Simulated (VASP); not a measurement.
# MnO2 (R-3m) in VASP: a series of runs

MnO2 is run at these levels: LDA+U; tasks: single point.

All numbers are computed with VASP 6.6.1; they aren't measurements. Logs are shortened: lines on timing, memory, paths and dates and some standing lists are left out, and cuts for length are marked.

## 1. The cell of the first run

The structure is trigonal, space group R-3m (No. 166). The conventional cell has a = 2.868 Å, b = 2.868 Å, c = 13.114 Å, α = 90.00°, β = 90.00°, γ = 120.00°. Within 2.5 Å of Mn (site symmetry -3m) lie 6 O at 1.90 Å. O (site symmetry 3m) has 3 Mn at 1.90 Å and 3 O at 2.48 Å within 2.5 Å.

## 2. Single point, LDA+U, collinear spin, ferromagnetic start (strain hydro of +0.005, then relaxed in part)

Contents of INCAR:

```
SYSTEM = MnO2
PREC = Accurate
ENCUT = 520
EDIFF = 1E-7
ISMEAR = 0
SIGMA = 0.01
LREAL = .False.
LASPH = .True.
NELM = 150
ALGO = Normal
ISIF = 2
LWAVE = .False.
LCHARG = .True.
ISPIN = 2
MAGMOM = 2.99 0 0
LORBIT = 11
LMAXMIX = 4
LDAU = .True.
LDAUTYPE = 2
LDAUL = 2 -1
LDAUU = 3.9 0
LDAUJ = 0 0
LDAUPRINT = 1
LELF = .True.
LVHAR = .True.
NBANDS = 24
```

Contents of KPOINTS:

```
Automatic mesh
0
Gamma
  9 9 9
  0 0 0
```

Contents of POSCAR:

```
MnO2
1.0
    1.4337935006      0.8278010636      4.3712824624
   -1.4337935006      0.8278010636      4.3712824624
    0.0000000000     -1.6556021271      4.3712824624
Mn O
1 2
Direct
    1.0000000000      0.0000000000      0.0000000000
    0.2627040889      0.2627040889      0.2627040889
    0.7372959111      0.7372959111      0.7372959111
```

Potentials or basis: VASP PAW LDA potentials, release 64 (Mn_pv, O).

Started as:

```sh
$ cat potpaw_LDA.64/Mn_pv/POTCAR potpaw_LDA.64/O/POTCAR > POTCAR
$ mpirun -np 1 vasp_std > vasp.out
```

OUTCAR:

```text
SYSTEM = MnO2
   PREC = Accurate
   ENCUT = 520
   EDIFF = 1E-7
   ISMEAR = 0
   LREAL = .False.
   LASPH = .True.
   NELM = 150
   ISIF = 2
   ISPIN = 2
   LORBIT = 11

 ion  position               nearest neighbor table
   1  0.000  0.000  0.000-   3 1.90   3 1.90   2 1.90   2 1.90   3 1.90   2 1.90
   2  0.263  0.263  0.263-   1 1.90   1 1.90   1 1.90
   3  0.737  0.737  0.737-   1 1.90   1 1.90   1 1.90

  LATTYP: Found a trigonal (rhomboedric) cell.
 ALAT       =     4.6743051643
 COS(alpha) =     0.8118218970

  Lattice vectors:

 A1 = (   1.4337935006,   0.8278010636,   4.3712824624)
 A2 = (  -1.4337935006,   0.8278010636,   4.3712824624)
 A3 = (   0.0000000000,  -1.6556021271,   4.3712824624)

Analysis of symmetry for initial positions (statically):
=====================================================================
 Subroutine PRICEL returns:
 Original cell was already a primitive cell.

 Routine SETGRP: Setting up the symmetry group for a
 trigonal (rhombohedral) supercell.

 Subroutine GETGRP returns: Found 12 space group operations
 (whereof 12 operations were pure point group operations)
 out of a pool of 12 trial point group operations.

The static configuration has the point symmetry D_3d.

Analysis of symmetry for dynamics (positions and initial velocities):
=====================================================================
 Subroutine PRICEL returns:
 Original cell was already a primitive cell.

 Routine SETGRP: Setting up the symmetry group for a
 trigonal (rhombohedral) supercell.

 Subroutine GETGRP returns: Found 12 space group operations
 (whereof 12 operations were pure point group operations)
 out of a pool of 12 trial point group operations.

The dynamic configuration has the point symmetry D_3d.

Analysis of structural, dynamic, and magnetic symmetry:
=====================================================================
 Subroutine PRICEL returns:
 Original cell was already a primitive cell.

 Routine SETGRP: Setting up the symmetry group for a
 trigonal (rhombohedral) supercell.

 Subroutine GETGRP returns: Found 12 space group operations
 (whereof 12 operations were pure point group operations)
 out of a pool of 12 trial point group operations.

The overall configuration has the point symmetry D_3d.

 Subroutine INISYM returns: Found 12 space group operations
 (whereof 12 operations are pure point group operations),
 and found     1 'primitive' translations

----------------------------------------------------------------------------------------

                                     Primitive cell

  volume of cell :      31.1295

  direct lattice vectors                    reciprocal lattice vectors
     1.433793501  0.827801064  4.371282462     0.348725252  0.201336618  0.076255272
    -1.433793501  0.827801064  4.371282462    -0.348725252  0.201336618  0.076255272
     0.000000000 -1.655602127  4.371282462     0.000000000 -0.402673236  0.076255272

  length of vectors
     4.674305164  4.674305164  4.674305164     0.409829967  0.409829967  0.409829967

  position of ions in fractional coordinates (direct lattice)
     0.000000000  0.000000000  0.000000000
     0.262704089  0.262704089  0.262704089
     0.737295911  0.737295911  0.737295911

  ion indices of the primitive-cell ions
   primitive index   ion index
                 1           1
                 2           2
                 3           3

----------------------------------------------------------------------------------------

 KPOINTS: Automatic mesh

Automatic generation of k-mesh.
 Grid dimensions read from file:
 generate k-points for:    9    9    9

[... 62 lines left out ...]
   NELM   =    150;   NELMIN=  2; NELMDL= -5     # of ELM steps
   EDIFF  = 0.1E-06   stopping-criterion for ELM
   LREAL  =      F    real-space projection
   EDIFFG = 0.1E-05   stopping-criterion for IOM
   NSW    =      0    number of steps for IOM
   IBRION =     -1    ionic relax: 0-MD 1-quasi-New 2-CG
   NFREE  =      0    steps in history (QN), initial steepest desc. (CG)
   ISIF   =      2    stress and relaxation
   ISYM   =      2    0-nonsym 1-usesym 2-fastsym
   POTIM  = 0.5000    time-step for ionic-motion
   TEBEG  =    0.0;   TEEND  =   0.0 temperature during run
   PSTRESS=    0.0 pullay stress
   NELECT =      25.0000    total number of electrons
   NUPDOWN=      -1.0000    fix difference up-down
   EMIN   =  10.00;   EMAX   =-10.00  energy-range for DOS
   EFERMI =   0.00;   METHOD = LEGACY
   ISMEAR =     0;   SIGMA  =   0.01  broadening in eV -4-tet -1-fermi 0-gaus
   EFERMI_NEDOS =   21; number of points for ismear=-14 and -15
   IALGO  =     38    algorithm
   IMIX   =      4    mixing-type and parameters
     AMIX     =   0.40;   BMIX     =  1.00
     AMIX_MAG =   1.60;   BMIX_MAG =  1.00
  volume/ion in A,a.u.               =      10.38        70.02
  Fermi-wavevector in a.u.,A,eV,Ry     =   1.521705  2.875606 31.505481  2.315587
  Thomas-Fermi vector in A             =   2.630384
   LORBIT       =     11    0 simple, 1 ext, 2 COOP (PROOUT), +10 PAW based schemes
 LDA+U is selected, type is set to LDAUTYPE =  2
   angular momentum for each species LDAUL =     2   -1
   U (eV)           for each species LDAUU =   3.9  0.0
   J (eV)           for each species LDAUJ =   0.0  0.0
   GGA     = CA    functional components
   LHFCALC =     F    Hartree Fock is set to
   AEXX    =    0.0000 exact exchange contribution
   IVDW    =     0    specifies the selected vdW correction
   LEPSILON=     F    determine dielectric tensor
   LRPA    =     F    only Hartree local field effects (RPA)
 spin polarized calculation
 Gauss-broadening in eV      SIGMA  =   0.01
  energy-cutoff  :      520.00
  volume of cell :       31.13
 maximum number of plane-waves:       854
   NGX = 17   NGY = 17   NGZ = 17

atom =   1  type =  1  l = 2

 onsite density matrix

spin component  1

  0.7852 -0.0000 -0.0000 -0.2042 -0.0000
 -0.0000  0.7268  0.0000 -0.0000 -0.2042
 -0.0000  0.0000  0.9607  0.0000  0.0000
 -0.2042 -0.0000  0.0000  0.7268  0.0000
 -0.0000 -0.2042  0.0000  0.0000  0.7852

spin component  2

  0.2093 -0.0000  0.0000  0.1201 -0.0000
 -0.0000  0.2230  0.0000  0.0000  0.1201
  0.0000  0.0000  0.0919 -0.0000  0.0000
  0.1201  0.0000 -0.0000  0.2230  0.0000
 -0.0000  0.1201  0.0000  0.0000  0.2093

 occupancies and eigenvectors

  o =  0.0919  v =  0.0000  0.0000  0.0000  0.0000  0.0000  0.0000  0.0000  1.0000  0.0000 -0.0000      0.0000  0.0000  0.0000  0.0000  0.0000  0.0000  0.0000  0.0000  0.0000  0.0000
  o =  0.0958  v =  0.0000  0.0000  0.0000  0.0000  0.0000 -0.7270  0.0000  0.0000  0.6867 -0.0000      0.0000  0.0000  0.0000  0.0000  0.0000  0.0000  0.0000  0.0000  0.0000  0.0000
  o =  0.0958  v =  0.0000  0.0000  0.0000  0.0000  0.0000  0.0000  0.6867 -0.0000  0.0000 -0.7270      0.0000  0.0000  0.0000  0.0000  0.0000  0.0000  0.0000  0.0000  0.0000  0.0000
  o =  0.3365  v =  0.0000  0.0000  0.0000  0.0000  0.0000  0.6867  0.0000  0.0000  0.7270 -0.0000      0.0000  0.0000  0.0000  0.0000  0.0000  0.0000  0.0000  0.0000  0.0000  0.0000
  o =  0.3365  v =  0.0000  0.0000  0.0000  0.0000  0.0000  0.0000 -0.7270 -0.0000  0.0000 -0.6867      0.0000  0.0000  0.0000  0.0000  0.0000  0.0000  0.0000  0.0000  0.0000  0.0000
  o =  0.5497  v =  0.6551  0.0000  0.0000  0.7555  0.0000  0.0000  0.0000  0.0000  0.0000  0.0000      0.0000  0.0000  0.0000  0.0000  0.0000  0.0000  0.0000  0.0000  0.0000  0.0000
  o =  0.5497  v =  0.0000 -0.7555  0.0000  0.0000 -0.6551  0.0000  0.0000  0.0000  0.0000  0.0000      0.0000  0.0000  0.0000  0.0000  0.0000  0.0000  0.0000  0.0000  0.0000  0.0000
  o =  0.9607  v =  0.0000  0.0000  1.0000  0.0000 -0.0000  0.0000  0.0000  0.0000  0.0000  0.0000      0.0000  0.0000  0.0000  0.0000  0.0000  0.0000  0.0000  0.0000  0.0000  0.0000
  o =  0.9623  v = -0.7555  0.0000  0.0000  0.6551  0.0000  0.0000  0.0000  0.0000  0.0000  0.0000      0.0000  0.0000  0.0000  0.0000  0.0000  0.0000  0.0000  0.0000  0.0000  0.0000
  o =  0.9623  v =  0.0000  0.6551 -0.0000  0.0000 -0.7555  0.0000  0.0000  0.0000  0.0000  0.0000      0.0000  0.0000  0.0000  0.0000  0.0000  0.0000  0.0000  0.0000  0.0000  0.0000

 number of electron      24.9999995 magnetization       3.0000432

 Free energy of the ion-electron system (eV)
  ---------------------------------------------------
  ext. energy  EPLUGINS =         0.00000000
  ---------------------------------------------------
  free energy    TOTEN  =       -23.42162458 eV

  energy without entropy =      -23.42162458  energy(sigma->0) =      -23.42162458

 E-fermi :   3.0669     XC(G=0): -11.7422

 val. band max:        2.9201975286   @ k =  -0.1111   0.1111   0.0000
 cond. band min:       4.7135561046   @ k =  -0.4444   0.2222   0.2222
 fundamental gap:      1.7933585760
 Fermi energy:         3.0669198842

 spin component 1

 k-point     1 :       0.0000    0.0000    0.0000
  band No.  band energies     occupation
      1     -46.6381      1.00000
      2     -46.6381      1.00000
      3     -46.5992      1.00000
      4     -15.9397      1.00000
      5     -13.2373      1.00000
      6      -3.6444      1.00000
[... 1289 lines left out ...]
     23      26.1372      0.00000
     24      26.6391      0.00000

 [... further k-points ...]
[... 5 lines left out ...]
  --------------------------------------------------------------------------------------
  -------------------------------------------------------------------------------------
  Total       -0.3117739     -0.3117739      0.0898052      0.0000000      0.0000000      0.0000000
  in kB      -16.0463987    -16.0463987      4.6221013      0.0000000      0.0000000      0.0000000
  external PRESSURE =      -9.1568987 kB  Pullay stress =       0.0000000 kB

 VOLUME and BASIS-vectors are now :
 -----------------------------------------------------------------------------
  energy-cutoff  :      520.00
  volume of cell :       31.13
      direct lattice vectors                 reciprocal lattice vectors
     1.433793501  0.827801064  4.371282462     0.348725252  0.201336618  0.076255272
    -1.433793501  0.827801064  4.371282462    -0.348725252  0.201336618  0.076255272
     0.000000000 -1.655602127  4.371282462     0.000000000 -0.402673236  0.076255272

 POSITION                                       TOTAL-FORCE (eV/Angst)
 -----------------------------------------------------------------------------------
      0.00000      0.00000      0.00000         0.000000      0.000000     -0.000000
      0.00000      0.00000      3.44506         0.000000     -0.000000     -0.097586
      0.00000      0.00000      9.66879         0.000000      0.000000      0.097586
 -----------------------------------------------------------------------------------
    total drift:                               -0.000000      0.000000     -0.000000

  FREE ENERGIE OF THE ION-ELECTRON SYSTEM (eV)
  ---------------------------------------------------
  free  energy   TOTEN  =       -23.4216245762 eV

  energy  without entropy=      -23.4216245762  energy(sigma->0) =      -23.42162458

 total charge

# of ion       s       p       d       tot
------------------------------------------
    1        0.368   6.490   4.907  11.764
    2        1.570   3.415   0.000   4.985
    3        1.570   3.415   0.000   4.985
--------------------------------------------------
tot          3.509  13.319   4.907  21.734

 magnetization (x)

# of ion       s       p       d       tot
------------------------------------------
    1        0.029   0.037   3.025   3.092
    2        0.002  -0.068   0.000  -0.066
    3        0.002  -0.068   0.000  -0.066
--------------------------------------------------
tot          0.033  -0.100   3.025   2.959
```

Wall time 3.4 min (1 thread of Intel Xeon Platinum 8259CL at 2.50GHz (Skylake/Cascade Lake), shared host); peak memory 0.24 GiB.

What came out:

* Free energy: -23.4216 eV
* Pressure: -0.9 GPa
* Largest force: 0.098 eV/Å
* Band gap on the k mesh: 1.79 eV (least direct gap 2.05 eV)
* Net moment: 3.00 μB per cell
* Site moments: Mn +3.09; O -0.07 μB
* Valence electrons inside the program's atomic spheres: Mn 11.76; O 4.99

Forces in eV/Å, atoms in the order of the input:
```
Mn   0.000  0.000  0.000
O    0.000  0.000 -0.098
O    0.000  0.000  0.098
```

Eigenvalues of the final occupation matrices:
| site | spin | trace | eigenvalues |
| --- | --- | --- | --- |
| site 1 d | 1 | 3.98 | 0.55 0.55 0.96 0.96 0.96 |
| site 1 d | 2 | 0.96 | 0.09 0.10 0.10 0.34 0.34 |

Caveat: the cell differs from its parent crystal (strain hydro of +0.005, then relaxed in part); a cell with one magnetic atom can't hold antiferromagnetic order, which such compounds often take.

## 3. Single point, LDA+U, collinear spin, ferromagnetic start

This run uses another cell than the first one, of 10.80 Å³/atom.

Contents of INCAR:

```
PREC = Accurate
ENCUT = 520
EDIFF = 1E-7
ISMEAR = 0
SIGMA = 0.1
LREAL = F
LASPH = T
NELM = 150
ALGO = Normal
ISIF = 2
LWAVE = F
LCHARG = T
ISPIN = 2
MAGMOM = 4 0 0
LORBIT = 11
LMAXMIX = 4
LDAU = T
LDAUTYPE = 2
LDAUL = 2 -1
LDAUU = 3.9 0
LDAUJ = 0 0
LDAUPRINT = 1
GGA = CA
LELF = T
LVHAR = T
NBANDS = 24
```

Contents of KPOINTS:

```
regular mesh
0
Gamma
  9 9 9
```

Contents of POSCAR:

```
MnO2
1.0
    1.4284350000      0.8247070000      4.5839320000
   -1.4284350000      0.8247070000      4.5839320000
    0.0000000000     -1.6494140000      4.5839320000
Mn O
1 2
Direct
    1.0000000000      0.0000000000      0.0000000000
    0.2643640000      0.2643640000      0.2643640000
    0.7356360000      0.7356360000      0.7356360000
```

Potentials or basis: VASP PAW LDA potentials, release 64 (Mn_pv, O).

Started as:

```sh
$ cat potpaw_LDA.64/Mn_pv/POTCAR potpaw_LDA.64/O/POTCAR > POTCAR
$ mpirun -np 1 vasp_std > vasp.out
```

Wall time 3.6 min (1 thread of Intel Xeon Platinum 8259CL at 2.50GHz (Skylake/Cascade Lake), shared host); peak memory 0.24 GiB.

Results (log left out):

| Property | Result |
| --- | --- |
| Free energy | -23.4155 eV |
| Pressure | -2.8 GPa |
| Largest force | 0.204 eV/Å |
| Band gap on the k mesh | 1.92 eV (least direct gap 2.12 eV) |
| Net moment | 3.00 μB per cell |
| Site moments | Mn +3.09; O -0.07 μB |
| Valence electrons inside the program's atomic spheres | Mn 11.75; O 4.98 |

Forces on the atoms (eV/Å):
```
Mn   0.000  0.000  0.000
O    0.000  0.000  0.204
O    0.000  0.000 -0.204
```

Stress tensor (GPa, compression positive):
```
-2.55  0.00  0.00
 0.00 -2.55  0.00
 0.00  0.00 -3.21
```

Levels at points of the mesh, in eV from the valence-band top:
Spin up:
| k point | band 12 | band 13 | band 14 | band 15 | band 16 | band 17 |
| --- | --- | --- | --- | --- | --- | --- |
| (0.00, 0.00, 0.00) | -0.63 | -0.63 | -0.33 | 3.29 | 3.29 | 7.69 |
Spin down:
```
           k point  band 9  band 10  band 11  band 12  band 13  band 14
(0.00, 0.00, 0.00)   -0.69    -0.69    -0.36     2.50     2.50     4.04
```

Eigenvalues of the final occupation matrices:
```
    site  spin  trace               eigenvalues
site 1 d     1   3.98  0.55 0.55 0.96 0.96 0.96
site 1 d     2   0.95  0.09 0.10 0.10 0.33 0.33
```

Caveat: a cell with one magnetic atom can't hold antiferromagnetic order, which such compounds often take.

## 4. Single point, LDA+U, collinear spin, ferromagnetic start

This run uses another cell than the first one, of 10.22 Å³/atom.

Contents of INCAR:

```
SYSTEM = MnO2
  PREC = Accurate
  ENCUT = 520
  EDIFF = 1E-6
  ISMEAR = 0
  SIGMA = 0.01
  LREAL = .False.
  LASPH = .True.
  NELM = 150
  ALGO = Normal
  ISIF = 2
  LWAVE = .False.
  LCHARG = .True.
  ISPIN = 2
  MAGMOM = 2.99 0 0
  LORBIT = 11
  LMAXMIX = 4
  LDAU = .True.
  LDAUTYPE = 2
  LDAUL = 2 -1
  LDAUU = 3.9 0
  LDAUJ = 0 0
  LDAUPRINT = 1
  GGA = CA
  LELF = .True.
  LVHAR = .True.
  NBANDS = 24
```

Contents of KPOINTS:

```
regular mesh
0
Gamma
  12 12 12
  0 0 0
```

Contents of POSCAR:

```
MnO2
1.0
    1.4266601996      0.8236826503      4.3495347885
   -1.4266601996      0.8236826503      4.3495347885
    0.0000000000     -1.6473653006      4.3495347885
Mn O
1 2
Direct
    1.0000000000      0.0000000000      0.0000000000
    0.2619152263      0.2619152263      0.2619152263
    0.7380847737      0.7380847737      0.7380847737
```

Started as:

```sh
$ cat potpaw_LDA.64/Mn_pv/POTCAR potpaw_LDA.64/O/POTCAR > POTCAR
$ mpirun -np 1 vasp_std > vasp.out
```

It took 7 min on 1 thread of Intel Xeon Platinum 8259CL at 2.50GHz (Skylake/Cascade Lake), shared host; peak memory 0.33 GiB.

The run converged. Its results:

```yaml
Free_energy: -23.4233 eV
Pressure: 0.7 GPa
Largest_force: 0.102 eV/Å
Band_gap_on_the_k_mesh: 1.83 eV (least direct gap 1.97 eV)
Net_moment: 3.00 μB per cell
Site_moments: Mn +3.08; O -0.06 μB
Valence_electrons_inside_the_program's_atomic_spheres: Mn 11.79; O 4.99
```

Forces on the atoms (eV/Å):
```
Mn   0.000  0.000  0.000
O    0.000  0.000 -0.102
O    0.000  0.000  0.102
```

Stress tensor (GPa, compression positive):
```
0.62 0.00 0.00
0.00 0.62 0.00
0.00 0.00 0.91
```

Levels at points of the mesh, in eV from the valence-band top:
Spin up:
```tsv
k point	band 10	band 11	band 12	band 13	band 14	band 15	band 16	band 17	band 18	band 19
(0.00, 0.00, 0.00)	-3.42	-0.75	-0.75	-0.73	-0.25	3.29	3.29	7.87	10.78	16.43
(0.50, 0.00, 0.00)	-2.96	-2.54	-2.28	-1.64	-1.25	2.29	3.05	12.44	13.98	14.16
(0.50, 0.50, 0.00)	-2.95	-2.46	-2.42	-1.53	-1.17	2.66	3.20	11.64	12.59	15.01
(0.50, 0.50, 0.50)	-3.40	-2.05	-0.84	-0.84	-0.18	3.33	3.33	10.04	10.33	14.76
```
Spin down:
| k point | band 7 | band 8 | band 9 | band 10 | band 11 | band 12 | band 13 | band 14 | band 15 | band 16 |
| --- | --- | --- | --- | --- | --- | --- | --- | --- | --- | --- |
| (0.00, 0.00, 0.00) | -4.42 | -4.42 | -0.80 | -0.80 | -0.27 | 2.39 | 2.39 | 4.03 | 5.23 | 5.23 |
| (0.50, 0.00, 0.00) | -3.85 | -3.62 | -2.82 | -2.24 | -1.60 | 2.75 | 3.10 | 3.39 | 4.66 | 5.18 |
| (0.50, 0.50, 0.00) | -4.27 | -3.49 | -2.42 | -1.91 | -1.16 | 2.43 | 3.12 | 3.43 | 4.76 | 5.27 |
| (0.50, 0.50, 0.50) | -4.38 | -3.58 | -2.08 | -0.89 | -0.89 | 2.39 | 2.39 | 3.92 | 5.28 | 5.28 |

Eigenvalues of the final occupation matrices:
| site | spin | trace | eigenvalues |
| --- | --- | --- | --- |
| site 1 d | 1 | 3.98 | 0.55 0.55 0.96 0.96 0.96 |
| site 1 d | 2 | 0.97 | 0.09 0.10 0.10 0.34 0.34 |

Caveat: a cell with one magnetic atom can't hold antiferromagnetic order, which such compounds often take. A k mesh can miss the band edges.

## 5. Overview

```tsv
cell	k mesh	smearing	gap on the mesh (eV)	pressure (GPa)	moment (μB)	largest force (eV/Å)
a = 4.674 Å, angles 35.7°, 3 atoms	9 × 9 × 9	gaussian 0.01 eV	1.79	-0.9	3.00	0.10
a = 4.872 Å, angles 34.1°, 3 atoms	9 × 9 × 9	gaussian 0.1 eV	1.92	-2.8	3.00	0.20
a = 4.651 Å, angles 35.7°, 3 atoms	12 × 12 × 12	gaussian 0.01 eV	1.83	0.7	3.00	0.10
```

Alike in all rows: task single point; level LDA+U; potentials or basis VASP PAW LDA potentials, release 64 (Mn_pv, O); spin collinear, ferromagnetic start; Mn d U = 3.9 eV; cutoff (eV) 520.

Caveats: a cell with one magnetic atom can't hold antiferromagnetic order, which such compounds often take.

Absolute energies hang on the potentials; compare differences alone.
